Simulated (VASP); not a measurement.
# KSrCeSbO6 (F-43m) in VASP: single point with PBE

Aim: the single point of KSrCeSbO6 with PBE.

All numbers are computed with VASP 6.6.1; they aren't measurements. Logs are shortened: lines on timing, memory, paths and dates and some standing lists are left out, and cuts for length are marked.

## (1) The cell of the first run

Symmetry: F-43m, No. 216, cubic system. Conventional cell: a = 8.464 Å, b = 8.464 Å, c = 8.464 Å, α = 90.00°, β = 90.00°, γ = 90.00°. K (site symmetry -43m) has 12 O at 2.99 Å and 4 Ce at 3.67 Å and 4 Sb at 3.67 Å within 3.9 Å. Sr (site symmetry -43m) has 12 O at 2.99 Å and 4 Ce at 3.67 Å and 4 Sb at 3.67 Å within 3.9 Å. Ce (site symmetry -43m) has 6 O at 2.22 Å within 2.9 Å. Sb (site symmetry -43m) has 6 O at 2.01 Å within 2.7 Å. Within 2.7 Å of O (site symmetry 2mm) lie 1 Sb at 2.01 Å and 1 Ce at 2.22 Å.

## (2) Single point, PBE

Contents of INCAR:

```
PREC = Accurate ; ENCUT = 520
EDIFF = 1E-7 ; ISMEAR = 0
SIGMA = 0.01 ; LREAL = F
LASPH = T ; NELM = 100
ALGO = Normal ; ISIF = 2
LWAVE = F ; LCHARG = F
GGA = PE ; NBANDS = 47
LUSENCCL = F
```

Contents of KPOINTS:

```
Automatic mesh
0
Gamma
  4 4 4
```

Contents of POSCAR:

```
KSrCeSbO6
1.0
    0.0000000000      4.2321643700      4.2321643700
    4.2321643700      0.0000000000      4.2321643700
    4.2321643700      4.2321643700      0.0000000000
K Sr Ce Sb O
1 1 1 1 6
Direct
    0.7500000000      0.7500000000      0.7500000000
    0.2500000000      0.2500000000      0.2500000000
    0.0000000000      0.0000000000      0.0000000000
    0.5000000000      0.5000000000      0.5000000000
    0.7374068500      0.2625931500      0.2625931500
    0.2625931500      0.7374068500      0.7374068500
    0.7374068500      0.7374068500      0.2625931500
    0.2625931500      0.2625931500      0.7374068500
    0.2625931500      0.7374068500      0.2625931500
    0.7374068500      0.2625931500      0.7374068500
```

Potentials or basis: VASP PAW PBE potentials, release 64 (K_sv, Sr_sv, Ce, Sb, O).

On the command line:

```sh
$ cat potpaw_PBE.64/K_sv/POTCAR potpaw_PBE.64/Sr_sv/POTCAR potpaw_PBE.64/Ce/POTCAR potpaw_PBE.64/Sb/POTCAR potpaw_PBE.64/O/POTCAR > POTCAR
$ mpirun -np 1 vasp_std > vasp.out
```

OUTCAR:

```text
PREC = Accurate
   ENCUT = 520
   EDIFF = 1E-7
   ISMEAR = 0
   LREAL = F
   LASPH = T
   NELM = 100
   ISIF = 2
   GGA = PE

 ion  position               nearest neighbor table
   1  0.750  0.750  0.750-   4 3.67   4 3.67   4 3.67   4 3.67   2 4.23   2 4.23   2 4.23   2 4.23
                             2 4.23   2 4.23
   2  0.250  0.250  0.250-   5 2.99   8 2.99   9 2.99   6 2.99   8 2.99  10 2.99   6 2.99   7 2.99
                             9 2.99   5 2.99   7 2.99  10 2.99   4 3.67   3 3.67   3 3.67   4 3.67
   3  0.000  0.000  0.000-   5 2.22   6 2.22   7 2.22   8 2.22   9 2.22  10 2.22   2 3.67   2 3.67
                             2 3.67   2 3.67
   4  0.500  0.500  0.500-   5 2.01   6 2.01   7 2.01   8 2.01   9 2.01  10 2.01   2 3.67   2 3.67
                             1 3.67   2 3.67   2 3.67   1 3.67   1 3.67   1 3.67
   5  0.737  0.263  0.263-   4 2.01   3 2.22   2 2.99   2 2.99
   6  0.263  0.737  0.737-   4 2.01   3 2.22   2 2.99   2 2.99
   7  0.737  0.737  0.263-   4 2.01   3 2.22   2 2.99   2 2.99
   8  0.263  0.263  0.737-   4 2.01   3 2.22   2 2.99   2 2.99
   9  0.263  0.737  0.263-   4 2.01   3 2.22   2 2.99   2 2.99
  10  0.737  0.263  0.737-   4 2.01   3 2.22   2 2.99   2 2.99

  LATTYP: Found a face centered cubic cell.
 ALAT       =     8.4643287400

  Lattice vectors:

 A1 = (   0.0000000000,   4.2321643700,   4.2321643700)
 A2 = (   4.2321643700,   0.0000000000,   4.2321643700)
 A3 = (   4.2321643700,   4.2321643700,   0.0000000000)

Analysis of symmetry for initial positions (statically):
=====================================================================
 Subroutine PRICEL returns:
 Original cell was already a primitive cell.

 Routine SETGRP: Setting up the symmetry group for a
 face centered cubic supercell.

 Subroutine GETGRP returns: Found 24 space group operations
 (whereof 24 operations were pure point group operations)
 out of a pool of 48 trial point group operations.

The static configuration has the point symmetry T_d .

Analysis of symmetry for dynamics (positions and initial velocities):
=====================================================================
 Subroutine PRICEL returns:
 Original cell was already a primitive cell.

 Routine SETGRP: Setting up the symmetry group for a
 face centered cubic supercell.

 Subroutine GETGRP returns: Found 24 space group operations
 (whereof 24 operations were pure point group operations)
 out of a pool of 48 trial point group operations.

The dynamic configuration has the point symmetry T_d .

[... 107 lines left out ...]
   PSTRESS=    0.0 pullay stress
   NELECT =      72.0000    total number of electrons
   NUPDOWN=      -1.0000    fix difference up-down
   EMIN   =  10.00;   EMAX   =-10.00  energy-range for DOS
   EFERMI =   0.00;   METHOD = LEGACY
   ISMEAR =     0;   SIGMA  =   0.01  broadening in eV -4-tet -1-fermi 0-gaus
   EFERMI_NEDOS =   21; number of points for ismear=-14 and -15
   IALGO  =     38    algorithm
   IMIX   =      4    mixing-type and parameters
     AMIX     =   0.40;   BMIX     =  1.00
     AMIX_MAG =   1.60;   BMIX_MAG =  1.00
  volume/ion in A,a.u.               =      15.16       102.31
  Fermi-wavevector in a.u.,A,eV,Ry     =   1.277261  2.413674 22.196501  1.631397
  Thomas-Fermi vector in A             =   2.409871
   LORBIT       =      0    0 simple, 1 ext, 2 COOP (PROOUT), +10 PAW based schemes
   GGA     = PE    functional components
   LHFCALC =     F    Hartree Fock is set to
   AEXX    =    0.0000 exact exchange contribution
   IVDW    =     0    specifies the selected vdW correction
   LEPSILON=     F    determine dielectric tensor
   LRPA    =     F    only Hartree local field effects (RPA)
 non-spin polarized calculation
 Gauss-broadening in eV      SIGMA  =   0.01
  energy-cutoff  :      520.00
  volume of cell :      151.61
 maximum number of plane-waves:      4128
 NGX is ok and might be reduce to    48
   NGX = 23   NGY = 23   NGZ = 23

 number of electron      72.0000006 magnetization

 Free energy of the ion-electron system (eV)
  ---------------------------------------------------
  ext. energy  EPLUGINS =         0.00000000
  ---------------------------------------------------
  free energy    TOTEN  =       -66.70626622 eV

  energy without entropy =      -66.70626622  energy(sigma->0) =      -66.70626622

 E-fermi :   3.1862     XC(G=0): -10.1849

 val. band max:        3.0692582240   @ k =   0.0000   0.0000   0.0000
 cond. band min:       4.9678068204   @ k =   0.0000   0.0000   0.0000
 fundamental gap:      1.8985485964
 Fermi energy:         3.1861896330

 k-point     1 :       0.0000    0.0000    0.0000
  band No.  band energies     occupation
      1     -30.7300      2.00000
      2     -29.3599      2.00000
      3     -24.5483      2.00000
      4     -14.6064      2.00000
      5     -14.6064      2.00000
      6     -14.6064      2.00000
[... 389 lines left out ...]
     46       9.6666      0.00000
     47       9.7307      0.00000

------------------------ aborting loop because EDIFF is reached ----------------------------------------

  FORCE on cell =-STRESS in cart. coord.  units (eV):
  Direction    XX          YY          ZZ          XY          YZ          ZX
  --------------------------------------------------------------------------------------
  -------------------------------------------------------------------------------------
  Total        0.0630140      0.0630140      0.0630140      0.0000000      0.0000000     -0.0000000
  in kB        0.6659324      0.6659324      0.6659324      0.0000000      0.0000000     -0.0000000
  external PRESSURE =       0.6659324 kB  Pullay stress =       0.0000000 kB

 VOLUME and BASIS-vectors are now :
 -----------------------------------------------------------------------------
  energy-cutoff  :      520.00
  volume of cell :      151.61
      direct lattice vectors                 reciprocal lattice vectors
     0.000000000  4.232164370  4.232164370    -0.118142859  0.118142859  0.118142859
     4.232164370  0.000000000  4.232164370     0.118142859 -0.118142859  0.118142859
     4.232164370  4.232164370  0.000000000     0.118142859  0.118142859 -0.118142859

 POSITION                                       TOTAL-FORCE (eV/Angst)
 -----------------------------------------------------------------------------------
      6.34825      6.34825      6.34825         0.000000      0.000000      0.000000
      2.11608      2.11608      2.11608         0.000000      0.000000      0.000000
      0.00000      0.00000      0.00000         0.000000      0.000000      0.000000
      4.23216      4.23216      4.23216         0.000000      0.000000      0.000000
      2.22267      4.23216      4.23216        -0.015922     -0.000000     -0.000000
      6.24165      4.23216      4.23216         0.015922     -0.000000     -0.000000
      4.23216      4.23216      6.24165        -0.000000     -0.000000      0.015922
      4.23216      4.23216      2.22267        -0.000000     -0.000000     -0.015922
      4.23216      2.22267      4.23216        -0.000000     -0.015922     -0.000000
      4.23216      6.24165      4.23216        -0.000000      0.015922     -0.000000
 -----------------------------------------------------------------------------------
    total drift:                               -0.000000     -0.000000     -0.000000

  FREE ENERGIE OF THE ION-ELECTRON SYSTEM (eV)
  ---------------------------------------------------
  free  energy   TOTEN  =       -66.7062662228 eV

  energy  without entropy=      -66.7062662228  energy(sigma->0) =      -66.70626622
```

OSZICAR:

```text
N       E                     dE             d eps       ncg     rms          rms(c)
DAV:   1     0.836038830050E+03    0.83604E+03   -0.32793E+04   752   0.166E+03
DAV:   2     0.568256727729E+02   -0.77921E+03   -0.70514E+03   881   0.430E+02
DAV:   3    -0.711750008449E+02   -0.12800E+03   -0.12038E+03   971   0.170E+02
[... 20 lines left out ...]
DAV:  24    -0.667062773645E+02    0.49546E-04   -0.85512E-05  1121   0.727E-02    0.326E-02
DAV:  25    -0.667062652159E+02    0.12149E-04   -0.39488E-05  1120   0.663E-02    0.142E-02
DAV:  26    -0.667062694504E+02   -0.42345E-05   -0.19101E-05  1040   0.458E-02    0.210E-02
DAV:  27    -0.667062660777E+02    0.33727E-05   -0.54966E-06  1008   0.269E-02    0.444E-03
DAV:  28    -0.667062662419E+02   -0.16425E-06   -0.68885E-07  1136   0.534E-03    0.505E-03
DAV:  29    -0.667062662228E+02    0.19142E-07   -0.40567E-08   584   0.148E-03
   1 F= -.66706266E+02 E0= -.66706266E+02  d E =-.109922E-62
```

stdout:

```text
Offloading initialized ...    1 GPUs detected
 POSCAR found type information on POSCAR K SrCeSbO
 POSCAR found :  5 types and      10 ions
 scaLAPACK will be used selectively (only on CPU)
 LDA part: xc-table for (Slater+PW92), standard interpolation
 POSCAR, INCAR and KPOINTS ok, starting setup
 FFT: planning ... GRIDC
 FFT: planning ... GRID_SOFT
 FFT: planning ... GRID
 WAVECAR not read
 entering main loop
```

It took 1.7 min on 1 × NVIDIA H100 80GB with 1 thread of AMD EPYC 7R13 (Zen 3), shared host; peak memory 1.4 GiB.

Results:

* Free energy: -66.7063 eV
* Pressure: 0.1 GPa
* Largest force: 0.016 eV/Å
* Band gap on the k mesh: 1.90 eV, direct

Forces on the atoms (eV/Å):
```
K    0.000  0.000  0.000
Sr   0.000  0.000  0.000
Ce   0.000  0.000  0.000
Sb   0.000  0.000  0.000
O   -0.016  0.000  0.000
O    0.016  0.000  0.000
O    0.000  0.000  0.016
O    0.000  0.000 -0.016
O    0.000 -0.016  0.000
O    0.000  0.016  0.000
```

Levels at points of the mesh, in eV from the valence-band top:
| k point | band 32 | band 33 | band 34 | band 35 | band 36 | band 37 | band 38 | band 39 | band 40 | band 41 |
| --- | --- | --- | --- | --- | --- | --- | --- | --- | --- | --- |
| (0.00, 0.00, 0.00) | -1.09 | -1.09 | 0.00 | 0.00 | 0.00 | 1.90 | 2.19 | 2.19 | 2.19 | 2.57 |
| (0.50, 0.00, 0.00) | -0.89 | -0.71 | -0.47 | -0.45 | -0.45 | 1.91 | 2.08 | 2.15 | 2.15 | 2.26 |
| (0.50, 0.50, 0.00) | -1.20 | -1.12 | -0.98 | -0.98 | -0.04 | 1.91 | 2.13 | 2.13 | 2.19 | 2.31 |

Caveat: spin-orbit coupling is left out, which moves the levels of the heavy elements; without U or exact exchange the f levels are misplaced, which can shift volumes. A hybrid or GW would open this gap; PBE tends to underestimate it.
